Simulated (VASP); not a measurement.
# SrIr2 (Fd-3m) in VASP: further runs

The runs below take SrIr2 through single point, with r2SCAN.

Program: VASP 6.6.1. These are calculated values, not measurements. Logs are shortened: lines on timing, memory, paths and dates and some standing lists are left out, and cuts for length are marked.

## Step 1: The cell of the first run

The structure is cubic, space group Fd-3m (No. 227). The conventional cell has a = 7.619 Å, b = 7.619 Å, c = 7.619 Å, α = 90.00°, β = 90.00°, γ = 90.00°. Sr (site symmetry -43m) has 12 Ir at 3.16 Å and 4 Sr at 3.30 Å within 4.2 Å. Ir (site symmetry -3m) has 6 Ir at 2.69 Å and 6 Sr at 3.16 Å within 3.6 Å.

## Step 2: Single point, r2SCAN (18.43 Å³/atom)

Input file POSCAR:

```
SrIr2
1.0
    0.0000000000      3.8094769438      3.8094769438
    3.8094769438      0.0000000000      3.8094769438
    3.8094769438      3.8094769438      0.0000000000
Sr Ir
2 4
Direct
    0.0000000000      0.0000000000      0.0000000000
    0.2500000000      0.2500000000      0.2500000000
    0.6250000000      0.6250000000      0.6250000000
    0.1250000000      0.6250000000      0.6250000000
    0.6250000000      0.6250000000      0.1250000000
    0.6250000000      0.1250000000      0.6250000000
```

Input file INCAR.step1:

```
SYSTEM = SrIr2
PREC = Accurate
ENCUT = 520
ISMEAR = 0
SIGMA = 0.1
LREAL = .False.
LASPH = .True.
NELM = 60
NBANDS = 37
GGA = PE
ALGO = Normal
EDIFF = 1E-4
LWAVE = .True.
LCHARG = .False.
```

Input file INCAR.step2:

```
SYSTEM = SrIr2
PREC = Accurate
ENCUT = 520
EDIFF = 1E-7
ISMEAR = 0
SIGMA = 0.1
LREAL = .False.
LASPH = .True.
NELM = 60
ALGO = Normal
ISIF = 2
LWAVE = .False.
LCHARG = .False.
METAGGA = R2SCAN
LMIXTAU = .True.
NBANDS = 37
ISTART = 1
```

Input file KPOINTS:

```
Automatic mesh
0
Gamma
  8 8 8
  0 0 0
```

Potentials or basis: VASP PAW PBE potentials, release 64 (Sr_sv, Ir).

On the command line:

```
cat potpaw_PBE.64/Sr_sv/POTCAR potpaw_PBE.64/Ir/POTCAR > POTCAR
cp INCAR.step1 INCAR
mpirun -np 1 vasp_std > vasp.out
cp INCAR.step2 INCAR
mpirun -np 1 vasp_std > vasp.out
```

OUTCAR:

```text
SYSTEM = SrIr2
   PREC = Accurate
   ENCUT = 520
   EDIFF = 1E-7
   ISMEAR = 0
   LREAL = .False.
   LASPH = .True.
   NELM = 60
   ISIF = 2
   METAGGA = R2SCAN
   ISTART = 1

 ion  position               nearest neighbor table
   1  0.000  0.000  0.000-   3 3.16   5 3.16   6 3.16   3 3.16   4 3.16   5 3.16   3 3.16   4 3.16
                             6 3.16   4 3.16   5 3.16   6 3.16   2 3.30   2 3.30   2 3.30   2 3.30
   2  0.250  0.250  0.250-   4 3.16   5 3.16   6 3.16   3 3.16   4 3.16   6 3.16   3 3.16   4 3.16
                             5 3.16   3 3.16   5 3.16   6 3.16   1 3.30   1 3.30   1 3.30   1 3.30
   3  0.625  0.625  0.625-   4 2.69   5 2.69   6 2.69   5 2.69   6 2.69   4 2.69   1 3.16   2 3.16
                             1 3.16   2 3.16   1 3.16   2 3.16
   4  0.125  0.625  0.625-   3 2.69   5 2.69   6 2.69   3 2.69   5 2.69   6 2.69   2 3.16   1 3.16
                             1 3.16   2 3.16   2 3.16   1 3.16
   5  0.625  0.625  0.125-   3 2.69   3 2.69   4 2.69   6 2.69   6 2.69   4 2.69   1 3.16   2 3.16
                             1 3.16   2 3.16   1 3.16   2 3.16
   6  0.625  0.125  0.625-   3 2.69   5 2.69   3 2.69   4 2.69   5 2.69   4 2.69   2 3.16   1 3.16
                             2 3.16   2 3.16   1 3.16   1 3.16

  LATTYP: Found a face centered cubic cell.
 ALAT       =     7.6189538876

  Lattice vectors:

 A1 = (   0.0000000000,   3.8094769438,   3.8094769438)
 A2 = (   3.8094769438,   0.0000000000,   3.8094769438)
 A3 = (   3.8094769438,   3.8094769438,   0.0000000000)

Analysis of symmetry for initial positions (statically):
=====================================================================
 Subroutine PRICEL returns:
 Original cell was already a primitive cell.

 Routine SETGRP: Setting up the symmetry group for a
 face centered cubic supercell.

 Subroutine GETGRP returns: Found 48 space group operations
 (whereof 24 operations were pure point group operations)
 out of a pool of 48 trial point group operations.

The static configuration has the point symmetry T_d .
 The point group associated with its full space group is O_h .

Analysis of symmetry for dynamics (positions and initial velocities):
=====================================================================
 Subroutine PRICEL returns:
 Original cell was already a primitive cell.

 Routine SETGRP: Setting up the symmetry group for a
 face centered cubic supercell.

 Subroutine GETGRP returns: Found 48 space group operations
 (whereof 24 operations were pure point group operations)
 out of a pool of 48 trial point group operations.

The dynamic configuration has the point symmetry T_d .
 The point group associated with its full space group is O_h .

 Subroutine INISYM returns: Found 48 space group operations
 (whereof 24 operations are pure point group operations),
 and found     1 'primitive' translations

----------------------------------------------------------------------------------------

                                     Primitive cell

  volume of cell :     110.5671

  direct lattice vectors                    reciprocal lattice vectors
     0.000000000  3.809476944  3.809476944    -0.131251615  0.131251615  0.131251615
     3.809476944  0.000000000  3.809476944     0.131251615 -0.131251615  0.131251615
     3.809476944  3.809476944  0.000000000     0.131251615  0.131251615 -0.131251615

  length of vectors
     5.387413959  5.387413959  5.387413959     0.227334465  0.227334465  0.227334465

  position of ions in fractional coordinates (direct lattice)
     0.000000000  0.000000000  0.000000000
     0.250000000  0.250000000  0.250000000
     0.625000000  0.625000000  0.625000000
     0.125000000  0.625000000  0.625000000
     0.625000000  0.625000000  0.125000000
     0.625000000  0.125000000  0.625000000

  ion indices of the primitive-cell ions
   primitive index   ion index
                 1           1
                 2           2
                 3           3
                 4           4
                 5           5
                 6           6

----------------------------------------------------------------------------------------

 KPOINTS: Automatic mesh

Automatic generation of k-mesh.
 Grid dimensions read from file:
 generate k-points for:    8    8    8

 Generating k-lattice:

  Cartesian coordinates                     Fractional coordinates (reciprocal lattice)
    -0.016406452  0.016406452  0.016406452     0.125000000  0.000000000  0.000000000
     0.016406452 -0.016406452  0.016406452     0.000000000  0.125000000  0.000000000
     0.016406452  0.016406452 -0.016406452     0.000000000  0.000000000  0.125000000

  Length of vectors
     0.028416808  0.028416808  0.028416808

  Shift w.r.t. Gamma in fractional coordinates (k-lattice)
     0.000000000  0.000000000  0.000000000

 Subroutine IBZKPT returns following result:
 ===========================================

 Found     29 irreducible k-points:

 Following reciprocal coordinates:
            Coordinates               Weight
  0.000000  0.000000  0.000000      1.000000
  0.125000  0.000000  0.000000      8.000000
  0.250000  0.000000  0.000000      8.000000
  0.375000  0.000000  0.000000      8.000000
  0.500000  0.000000  0.000000      4.000000
  0.125000  0.125000  0.000000      6.000000
[... 16 lines left out ...]
  0.500000  0.250000  0.125000     48.000000
 -0.375000  0.250000  0.125000     24.000000
 [... further k-points ...]
   k-points           NKPTS =     29   k-points in BZ     NKDIM =     29   number of bands    NBANDS=     37
   number of dos      NEDOS =    301   number of ions     NIONS =      6
   total plane-waves  NPLWV =  64000
   dimension x,y,z NGX =    40 NGY =   40 NGZ =   40
   dimension x,y,z NGXF=    80 NGYF=   80 NGZF=   80
   ions per type =               2   4
   NGX,Y,Z   is equivalent  to a cutoff of  12.34, 12.34, 12.34 a.u.
   NGXF,Y,Z  is equivalent  to a cutoff of  24.69, 24.69, 24.69 a.u.
 SYSTEM =  SrIr2
   PREC   = accura    normal or accurate (medium, high low for compatibility)
   ISTART =      1    job   : 0-new  1-cont  2-samecut
   ICHARG =      0    charge: 1-file 2-atom 10-const
   ISPIN  =      1    spin polarized calculation?
   LNONCOLLINEAR =      F non collinear calculations
   LSORBIT =      F    spin-orbit coupling
   LASPH  =      T    aspherical Exc in radial PAW
   ENCUT  =  520.0 eV  38.22 Ry    6.18 a.u.  10.02 10.02 10.02*2*pi/ulx,y,z
   NELM   =     60;   NELMIN=  2; NELMDL=  0     # of ELM steps
   EDIFF  = 0.1E-06   stopping-criterion for ELM
   LREAL  =      F    real-space projection
   EDIFFG = 0.1E-05   stopping-criterion for IOM
   NSW    =      0    number of steps for IOM
   IBRION =     -1    ionic relax: 0-MD 1-quasi-New 2-CG
   NFREE  =      0    steps in history (QN), initial steepest desc. (CG)
   ISIF   =      2    stress and relaxation
   ISYM   =      2    0-nonsym 1-usesym 2-fastsym
   POTIM  = 0.5000    time-step for ionic-motion
   TEBEG  =    0.0;   TEEND  =   0.0 temperature during run
   PSTRESS=    0.0 pullay stress
   NELECT =      56.0000    total number of electrons
   NUPDOWN=      -1.0000    fix difference up-down
   EMIN   =  10.00;   EMAX   =-10.00  energy-range for DOS
   EFERMI =   0.00;   METHOD = LEGACY
   ISMEAR =     0;   SIGMA  =   0.10  broadening in eV -4-tet -1-fermi 0-gaus
   EFERMI_NEDOS =   21; number of points for ismear=-14 and -15
   IALGO  =     38    algorithm
   IMIX   =      4    mixing-type and parameters
     AMIX     =   0.40;   BMIX     =  1.00
     AMIX_MAG =   1.60;   BMIX_MAG =  1.00
  volume/ion in A,a.u.               =      18.43       124.36
  Fermi-wavevector in a.u.,A,eV,Ry     =   1.304955  2.466007 23.169459  1.702907
  Thomas-Fermi vector in A             =   2.435856
   LORBIT       =      0    0 simple, 1 ext, 2 COOP (PROOUT), +10 PAW based schemes
   METAGGA = R2SCAN    functional components
   LHFCALC =     F    Hartree Fock is set to
   AEXX    =    0.0000 exact exchange contribution
   IVDW    =     0    specifies the selected vdW correction
   LEPSILON=     F    determine dielectric tensor
   LRPA    =     F    only Hartree local field effects (RPA)
 non-spin polarized calculation
 Gauss-broadening in eV      SIGMA  =   0.10
  energy-cutoff  :      520.00
  volume of cell :      110.57
 maximum number of plane-waves:      2996
   NGX = 21   NGY = 21   NGZ = 21

 number of electron      56.0000003 magnetization

 Free energy of the ion-electron system (eV)
  ---------------------------------------------------
  ext. energy  EPLUGINS =         0.00000000
  ---------------------------------------------------
  free energy    TOTEN  =      -241.65025312 eV

  energy without entropy =     -241.61956515  energy(sigma->0) =     -241.63490913

 E-fermi :   6.2962     XC(G=0): -12.9226

 val. band max:        6.2789465231   @ k =  -0.3750   0.3750   0.0000
 cond. band min:       6.3052444960   @ k =   0.5000   0.0000   0.0000
 fundamental gap:      0.0262979730
 Fermi energy:         6.2961539769

 k-point     1 :       0.0000    0.0000    0.0000
  band No.  band energies     occupation
      1     -29.2255      2.00000
      2     -28.9900      2.00000
      3     -11.0243      2.00000
      4     -11.0243      2.00000
      5     -11.0243      2.00000
      6     -10.4522      2.00000
[... 29 lines left out ...]
     36      11.3735      0.00000
     37      11.3735      0.00000

 k-point     2 :       0.1250    0.0000    0.0000
  band No.  band energies     occupation
      1     -29.2185      2.00000
      2     -28.9969      2.00000
      3     -11.0307      2.00000
      4     -11.0307      2.00000
      5     -11.0187      2.00000
      6     -10.4700      2.00000
[... 29 lines left out ...]
     36      11.2368      0.00000
     37      11.2368      0.00000
[... 838 lines left out ...]
     36      10.7623      0.00000
     37      10.9727      0.00000

 k-point    24 :      -0.3750    0.2500    0.1250
  band No.  band energies     occupation
      1     -29.1473      2.00000
      2     -29.0667      2.00000
      3     -11.1902      2.00000
      4     -11.0980      2.00000
      5     -10.9063      2.00000
      6     -10.5802      2.00000
[... 29 lines left out ...]
     36      10.7576      0.00000
     37      11.5958      0.00000

 [... further k-points ...]

------------------------ aborting loop because EDIFF is reached ----------------------------------------

  FORCE on cell =-STRESS in cart. coord.  units (eV):
  Direction    XX          YY          ZZ          XY          YZ          ZX
  --------------------------------------------------------------------------------------
  -------------------------------------------------------------------------------------
  Total        4.3561275      4.3561275      4.3561275     -0.0000000      0.0000000     -0.0000000
  in kB       63.1226359     63.1226359     63.1226359     -0.0000000      0.0000000     -0.0000000
  external PRESSURE =      63.1226359 kB  Pullay stress =       0.0000000 kB

 VOLUME and BASIS-vectors are now :
 -----------------------------------------------------------------------------
  energy-cutoff  :      520.00
  volume of cell :      110.57
      direct lattice vectors                 reciprocal lattice vectors
     0.000000000  3.809476944  3.809476944    -0.131251615  0.131251615  0.131251615
     3.809476944  0.000000000  3.809476944     0.131251615 -0.131251615  0.131251615
     3.809476944  3.809476944  0.000000000     0.131251615  0.131251615 -0.131251615

 POSITION                                       TOTAL-FORCE (eV/Angst)
 -----------------------------------------------------------------------------------
      0.00000      0.00000      0.00000        -0.000000     -0.000000     -0.000000
      1.90474      1.90474      1.90474         0.000000      0.000000      0.000000
      4.76185      4.76185      4.76185        -0.000000     -0.000000     -0.000000
      4.76185      2.85711      2.85711        -0.000000     -0.000000     -0.000000
      2.85711      2.85711      4.76185        -0.000000     -0.000000     -0.000000
      2.85711      4.76185      2.85711        -0.000000     -0.000000     -0.000000
 -----------------------------------------------------------------------------------
    total drift:                                0.000000      0.000000      0.000000

  FREE ENERGIE OF THE ION-ELECTRON SYSTEM (eV)
  ---------------------------------------------------
  free  energy   TOTEN  =      -241.6502531169 eV

  energy  without entropy=     -241.6195651491  energy(sigma->0) =     -241.63490913
```

Run time: 5.4 min. Hardware: 1 thread of AMD EPYC 9R45 (Zen 5), shared host; peak memory 0.28 GiB.

What came out:

```
Free energy            : -241.6503 eV
Pressure               : 6.3 GPa
Band gap on the k mesh : zero (bands 28 and 29 overlap by 1.13 eV)
```

Levels at points of the mesh, in eV from the Fermi level:
| k point | band 26 | band 27 | band 28 | band 29 | band 30 | band 31 |
| --- | --- | --- | --- | --- | --- | --- |
| (0.00, 0.00, 0.00) | -0.23 | 0.94 | 0.94 | 1.33 | 1.48 | 1.48 |
| (0.50, 0.00, 0.00) | -0.50 | -0.47 | 0.01 | 0.01 | 2.07 | 2.53 |
| (0.50, 0.50, 0.00) | -1.77 | -0.35 | -0.35 | -0.18 | -0.18 | 2.14 |

Caveat: the cell stands under pressure; the PAW data sets were made with another functional, which shifts forces and pressure a little; spin-orbit coupling is left out, which moves the levels of the heavy elements.

## Step 3: Single point, r2SCAN

This run uses another cell than the first one, of 19.00 Å³/atom.

POSCAR, as its differences from that of step 2:

```diff
@@ -2,5 +2,5 @@
 1.0
-    0.0000000000      3.8094769438      3.8094769438
-    3.8094769438      0.0000000000      3.8094769438
-    3.8094769438      3.8094769438      0.0000000000
+    0.0000000000      3.8483518425      3.8483518425
+    3.8483518425      0.0000000000      3.8483518425
+    3.8483518425      3.8483518425      0.0000000000
 Sr Ir
```

Input file INCAR.step1:

```
PREC = Accurate
ENCUT = 520
ISMEAR = 0
SIGMA = 0.1
LREAL = F
LASPH = T
NELM = 80
NBANDS = 37
GGA = PE
ALGO = Normal
EDIFF = 1E-4
LWAVE = T
LCHARG = F
```

Input file INCAR.step2:

```
PREC = Accurate
ENCUT = 520
EDIFF = 1E-6
ISMEAR = 0
SIGMA = 0.1
LREAL = F
LASPH = T
NELM = 80
ALGO = Normal
ISIF = 2
LWAVE = F
LCHARG = F
METAGGA = R2SCAN
LMIXTAU = T
NBANDS = 37
ISTART = 1
```

Input file KPOINTS:

```
Automatic mesh
0
Gamma
  8 8 8
```

Potentials or basis: VASP PAW PBE potentials, release 64 (Sr_sv, Ir).

On the command line:

```
cat potpaw_PBE.64/Sr_sv/POTCAR potpaw_PBE.64/Ir/POTCAR > POTCAR
cp INCAR.step1 INCAR
mpirun -np 1 vasp_std > vasp.out
cp INCAR.step2 INCAR
mpirun -np 1 vasp_std > vasp.out
```

Run time: 4.9 min. Hardware: 1 thread of AMD EPYC 9R45 (Zen 5), shared host; peak memory 0.29 GiB.

The run converged. Its results:

| Property | Result |
| --- | --- |
| Free energy | -241.7261 eV |
| Pressure | 0.9 GPa |
| Band gap on the k mesh | zero (bands 28 and 29 overlap by 1.19 eV) |

Levels at points of the mesh, in eV from the Fermi level:
```
           k point  band 26  band 27  band 28  band 29  band 30  band 31
(0.00, 0.00, 0.00)    -0.21     1.00     1.00     1.29     1.46     1.46
(0.50, 0.00, 0.00)    -0.47    -0.44     0.01     0.01     2.02     2.41
(0.50, 0.50, 0.00)    -1.71    -0.34    -0.34    -0.17    -0.17     2.09
```

Caveat: the PAW data sets were made with another functional, which shifts forces and pressure a little; spin-orbit coupling is left out, which moves the levels of the heavy elements.

(Continued in part 2 of 2.)

The gap in the log of VASP goes by the Fermi energy; the results here count the filled bands.